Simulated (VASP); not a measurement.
# A VASP study of Ti2Te2P (r2SCAN): structure first, properties next, part 2 of 6

What structure and properties does r2SCAN give Ti2Te2P, and how near are they to the measured ones? The start is a computed cell from the Materials Project.

VASP 6.6.1; r2SCAN, no spin polarisation; plane waves and PAW (Ti_sv, Te, P).

Still holding for the runs below: This run has no spin polarisation, although Ti can carry a moment. Its electron count is odd, so without a moment it is a metal by construction.

So far. Step 2 (Relaxing cell and atoms (r2SCAN)): It ends with a largest force of 0.009 eV/Å and a pressure of -0.02 GPa. The relaxed cell has a = 3.651, c = 29.701 Å (conventional setting).

## 3. Single point with fields (r2SCAN)

A single point on the relaxed cell gives a clean self-consistent state, with density, ELF and potential written out.

INCAR reads:

```
SYSTEM = Ti2Te2P
PREC = Accurate
ENCUT = 400
EDIFF = 1E-06
NELM = 100
ISMEAR = 0
SIGMA = 0.05
LREAL = .FALSE.
ALGO = Normal
METAGGA = R2SCAN
LASPH = .TRUE.
NBANDS = 26
LORBIT = 11
LWAVE = .FALSE.
LCHARG = .TRUE.
ISIF = 2
LELF = .TRUE.
LVHAR = .TRUE.
```

POSCAR reads:

```
Ti2Te2P
1.0
    1.8255097304      3.1618756026      0.0000000000
   -1.8255097304      3.1618756026      0.0000000000
    0.0000000000     -2.1079170684      9.9003859843
Ti Te P
2 2 1
Direct
    0.6221403776      0.6221403776      0.8664211327
    0.3778596224      0.3778596224      0.1335788673
    0.2278490104      0.2278490104      0.6835470311
    0.7721509896      0.7721509896      0.3164529689
    0.0000000000      0.0000000000      0.0000000000
```

KPOINTS reads:

```
Automatic mesh
0
Gamma
8 8 8
0 0 0
```

The projector-augmented-wave data sets are Ti_sv, Te and P (PBE family, release 64).

The run is started by

```sh
mpirun -np 4 vasp_std
```

Output:

```text
[banner, memory and clock lines left out]
running    4 mpi-ranks, on    1 nodes
 distrk:  each k-point on    4 cores,    1 groups
 distr:  one band on    1 cores,    4 groups

 POSCAR found type information on POSCAR TiTeP
 POSCAR found :  3 types and       5 ions
 [... a notice as in an earlier step ...]

 LDA part: xc-table for (None), standard interpolation
|                                                                             |
|           W    W    AA    RRRRR   N    N  II  N    N   GGGG   !!!           |
|           W    W   A  A   R    R  NN   N  II  NN   N  G    G  !!!           |
|           W    W  A    A  R    R  N N  N  II  N N  N  G       !!!           |
|           W WW W  AAAAAA  RRRRR   N  N N  II  N  N N  G  GGG   !            |
|           WW  WW  A    A  R   R   N   NN  II  N   NN  G    G                |
|           W    W  A    A  R    R  N    N  II  N    N   GGGG   !!!           |
|                                                                             |
|     The number of bands has been changed from the values supplied in        |
|     The orbitals not found in the WAVECAR file will be initialized with     |
|     random numbers, which is usually adequate. For correlated               |
|     calculations, however, you should redo the groundstate calculation.     |
|     I found NBANDS = 26. Now, NBANDS = 28.                                  |
|                                                                             |

 POSCAR, INCAR and KPOINTS ok, starting setup
 FFT: planning ... GRIDC
 FFT: planning ... GRID_SOFT
 FFT: planning ... GRID
 WAVECAR not read
 entering main loop
       N       E                     dE             d eps       ncg     rms          rms(c)
DAV:   1     0.324555332866E+03    0.32456E+03   -0.17208E+04  3688   0.124E+03
DAV:   2    -0.512443178045E+02   -0.37580E+03   -0.36669E+03  3820   0.392E+02
DAV:   3    -0.982877698938E+02   -0.47043E+02   -0.46085E+02  6096   0.122E+02
DAV:   4    -0.103467696450E+03   -0.51799E+01   -0.51447E+01  5492   0.341E+01
DAV:   5    -0.103824919385E+03   -0.35722E+00   -0.35706E+00  5488   0.765E+00    0.188E+01
DAV:   6    -0.916579372557E+02    0.12167E+02   -0.41230E+01  5008   0.545E+01    0.101E+01
DAV:   7    -0.910286803381E+02    0.62926E+00   -0.10715E+01  5020   0.209E+01    0.592E+00
DAV:   8    -0.908462979951E+02    0.18238E+00   -0.15423E+00  5184   0.718E+00    0.323E+00
DAV:   9    -0.908892314488E+02   -0.42933E-01   -0.20626E-01  4924   0.257E+00    0.120E+00
DAV:  10    -0.908763232023E+02    0.12908E-01   -0.74914E-02  4880   0.194E+00    0.330E-01
DAV:  11    -0.908774133754E+02   -0.10902E-02   -0.32467E-03  5112   0.389E-01    0.366E-01
DAV:  12    -0.908777630625E+02   -0.34969E-03   -0.24329E-03  5380   0.338E-01    0.954E-02
DAV:  13    -0.908776717294E+02    0.91333E-04   -0.48620E-04  4928   0.169E-01    0.498E-02
DAV:  14    -0.908776746726E+02   -0.29432E-05   -0.17214E-05  4232   0.273E-02    0.291E-02
DAV:  15    -0.908776731464E+02    0.15262E-05   -0.24583E-05  3984   0.315E-02    0.106E-02
DAV:  16    -0.908776733475E+02   -0.20112E-06   -0.35811E-06  3616   0.107E-02
   1 F= -.90877673E+02 E0= -.90876270E+02  d E =-.280728E-02
```

Wall time 82 s (4 MPI ranks of Intel Xeon 6975P-C (Granite Rapids), shared host); peak memory 0.76 GiB; 5.2 min of CPU time.

OUTCAR, selected parts (step 3):

```text
  LATTYP: Found a trigonal (rhomboedric) cell.
 ALAT       =    10.1222999860
 COS(alpha) =     0.9349511097

The static configuration has the point symmetry D_3d.

 Found     65 irreducible k-points:

   k-points           NKPTS =     65   k-points in BZ     NKDIM =     65   number of bands    NBANDS=     28

   ENCUT  =  400.0 eV  29.40 Ry    5.42 a.u.   5.95  5.95 16.51*2*pi/ulx,y,z

   NELECT =      41.0000    total number of electrons

 E-fermi :   7.0364

 k-point     1 :       0.0000    0.0000    0.0000
  band No.  band energies     occupation
    ...
     16       6.1888      2.00000
     17       6.1890      2.00000
     18       6.6969      2.00000
     19       6.9512      1.98405
     20       6.9513      1.98401
     21       7.2715      0.00000
     22       8.1351      0.00000
     23       8.1351      0.00000
     24       8.4510      0.00000
     25       8.4511      0.00000
    ...

 k-point     2 :       0.1250    0.0000    0.0000
  band No.  band energies     occupation
    ...
     16       5.4022      2.00000
     17       6.1762      2.00000
     18       6.2505      2.00000
     19       6.6947      2.00000
     20       6.7435      2.00000
     21       7.0907      0.12521
     22       7.9658      0.00000
     23       8.0036      0.00000
     24       8.3794      0.00000
     25       8.7722      0.00000
    ...

  Total       -0.0410804     -0.0410804      0.0347253      0.0000000      0.0000000      0.0000000
  in kB       -0.5758827     -0.5758827      0.4867939      0.0000000      0.0000000      0.0000000
  external PRESSURE =      -0.2216571 kB  Pullay stress =       0.0000000 kB

  energy-cutoff  :      400.00
  volume of cell :      114.29
      direct lattice vectors                 reciprocal lattice vectors
     1.825509730  3.161875603  0.000000000     0.273896102  0.158133988  0.033668721
    -1.825509730  3.161875603  0.000000000    -0.273896102  0.158133988  0.033668721
     0.000000000 -2.107917068  9.900385984     0.000000000  0.000000000  0.101006163

 POSITION                                       TOTAL-FORCE (eV/Angst)
 -----------------------------------------------------------------------------------
      0.00000      2.10792      8.57790         0.000000     -0.000000     -0.009012
      0.00000      2.10792      1.32248         0.000000      0.000000      0.009012
      0.00000      0.00000      6.76738         0.000000     -0.000000     -0.008823
      0.00000      4.21583      3.13301         0.000000      0.000000      0.008823
      0.00000      0.00000      0.00000         0.000000      0.000000      0.000000
 -----------------------------------------------------------------------------------
    total drift:                                0.000000      0.000000      0.000000

  FREE ENERGIE OF THE ION-ELECTRON SYSTEM (eV)
  ---------------------------------------------------
  free  energy   TOTEN  =       -90.8776733475 eV

  energy  without entropy=      -90.8748660654  energy(sigma->0) =      -90.87626971

 total charge
# of ion       s       p       d       tot
------------------------------------------
    1        2.159   6.138   1.891  10.187
    2        2.159   6.138   1.891  10.187
    3        1.394   2.028   0.039   3.461
    4        1.394   2.028   0.039   3.461
    5        1.023   1.598   0.000   2.621
--------------------------------------------------
tot          8.128  17.929   3.860  29.917

[... 2 parts as in an earlier step ...]

[... 7 further parts left out ...]
```

This step gave:

| Quantity | Value |
| --- | --- |
| SCF cycles | 16 |
| bands | 28 |
| free energy (TOTEN) | -90.8777 eV |
| energy at zero smearing | -90.8763 eV |
| pressure | -0.02217 GPa |

Valence electrons inside each PAW sphere by angular momentum. Sphere charges, by row:

| atom | s (e) | p (e) | d (e) | tot (e) |
| --- | --- | --- | --- | --- |
| Ti1 | 2.159 | 6.138 | 1.891 | 10.19 |
| Ti2 | 2.159 | 6.138 | 1.891 | 10.19 |
| Te3 | 1.394 | 2.028 | 0.039 | 3.461 |
| Te4 | 1.394 | 2.028 | 0.039 | 3.461 |
| P5 | 1.023 | 1.598 | 0 | 2.621 |

Valence density in the ac plane of the conventional cell at fractional y = 0.000, with atoms of Ti and Te and P within 0.2 Å of it. It is the smooth field of the valence electrons, not physical close to the nuclei.

Ten steps, logarithmic in the rise over the least value, from '0' (-0.08 × 1e0 e/Å³) to '9' (6.71 × 1e0 e/Å³), each cell a mean:
```
44444333334444
22233344333322
22233444443322
22222222222222
44433222223344
03444333334442
44333333333334
22333444443322
98643333334578
98643333333578
22333444443332
22222222222222
22222233322222
23333444443332
99753333334589
87643444434467
22233444433322
44443333333444
03444332334442
43332222223334
22222233322222
22233444443322
33333334333333
44544333334554
```
Columns run along a (3.7 Å), rows up along c (29.7 Å), edges of the conventional cell, whose origin can differ from the input's. Atoms in or near the plane, at fractional coordinates: Ti at (0.00, 0.62), Ti at (0.00, 0.38), Te at (0.00, 0.23), Te at (0.00, 0.77), P at (0.00, 0.00).

ELF in the ac plane of the conventional cell at fractional y = 0.000, with atoms of Ti and Te and P within 0.2 Å of it. It is the smooth field of the valence electrons, not physical close to the nuclei.

Ten even steps from '0' (0.02) to '9' (0.85), each cell a mean:
```
77875311246887
22233444443222
00257999987410
00013455532100
99986310146899
77999732489987
66653210124566
11245555554321
54323567643245
55323455543345
11368899987521
00013445442100
00124566653100
11368899987521
76422345432356
43234677753233
11234444444321
77765311135677
78999732489987
98864200135789
00024566653100
00257999987410
33222333332223
67886421257886
```
Columns run along a (3.7 Å), rows up along c (29.7 Å), edges of the conventional cell, whose origin can differ from the input's. Atoms in or near the plane, at fractional coordinates: Ti at (0.00, 0.62), Ti at (0.00, 0.38), Te at (0.00, 0.23), Te at (0.00, 0.77), P at (0.00, 0.00).

Electrostatic potential energy in the ac plane of the conventional cell at fractional y = 0.000, with atoms of Ti and Te and P within 0.2 Å of it. With pseudopotentials it is smooth inside the atoms' cores, unlike the true potential.

Ten even steps from '_' (-69 eV) to '@' (4 eV), each cell a mean:
```
==++**%%@@@@@@@@@@@@%%%%**==
@@@@@@@@@@@@%%%%%%@@@@@@@@@@
@@@@@@@@@@%%%%%%%%@@@@@@@@@@
@@@@@@@@@@@@@@@@@@@@@@@@@@@@
**##%%@@@@@@@@@@@@@@@@%%##**
____..++%%@@@@@@@@@@##--____
%%%%@@@@@@@@%%%%@@@@@@@@%%%%
@@@@@@@@@@@@%%%%%%@@@@@@@@@@
--==**##%%@@@@@@@@@@%%##++==
--==**##@@@@@@@@@@@@%%##++==
@@@@@@@@@@%%%%%%%%@@@@@@@@@@
@@@@@@@@@@@@@@@@@@@@@@@@@@@@
@@@@@@@@@@@@@@@@@@@@@@@@@@@@
@@@@@@@@@@%%%%%%%%@@@@@@@@@@
::--++##%%@@@@@@@@@@%%**==--
++++##%%@@@@@@@@@@@@%%##**++
@@@@@@@@@@@@%%%%%%@@@@@@@@@@
####%%@@@@@@@@@@@@@@@@%%####
____..++%%@@@@@@@@@@##--____
##%%%%@@@@@@@@@@@@@@@@@@%%%%
@@@@@@@@@@@@@@@@@@@@@@@@@@@@
@@@@@@@@@@%%%%%%%%@@@@@@@@@@
@@@@@@@@@@@@%%%%%%@@@@@@@@@@
----++%%@@@@@@@@@@@@%%##==--
```
Columns run along a (3.7 Å; values clipped at the 3rd and 97th percentile), rows up along c (29.7 Å), edges of the conventional cell, whose origin can differ from the input's. Atoms in or near the plane, at fractional coordinates: Ti at (0.00, 0.62), Ti at (0.00, 0.38), Te at (0.00, 0.23), Te at (0.00, 0.77), P at (0.00, 0.00).

In this run the pressure is -0.02 GPa, small enough to go on.

[end of part 2 of 6]

[Lines on the potential files, build, host, timing and source positions are cut from VASP's logs without a mark.]

[Logs are printed without paths, hosts, clocks, repeated set-up lines and the standing remarks that a program may print on its own settings, such as how far it seeks lower states.]

[Hosts, paths, dates, database ids (printed as entryN), source tags and the programs' standing remarks are cut or masked in the printed files.]

[A measured line is paired with the nearest computed mode of its activity, which favours agreement.]

[In band tables of VASP the shares of atoms and orbitals are scaled to a sum of 1 inside the atoms' spheres.]
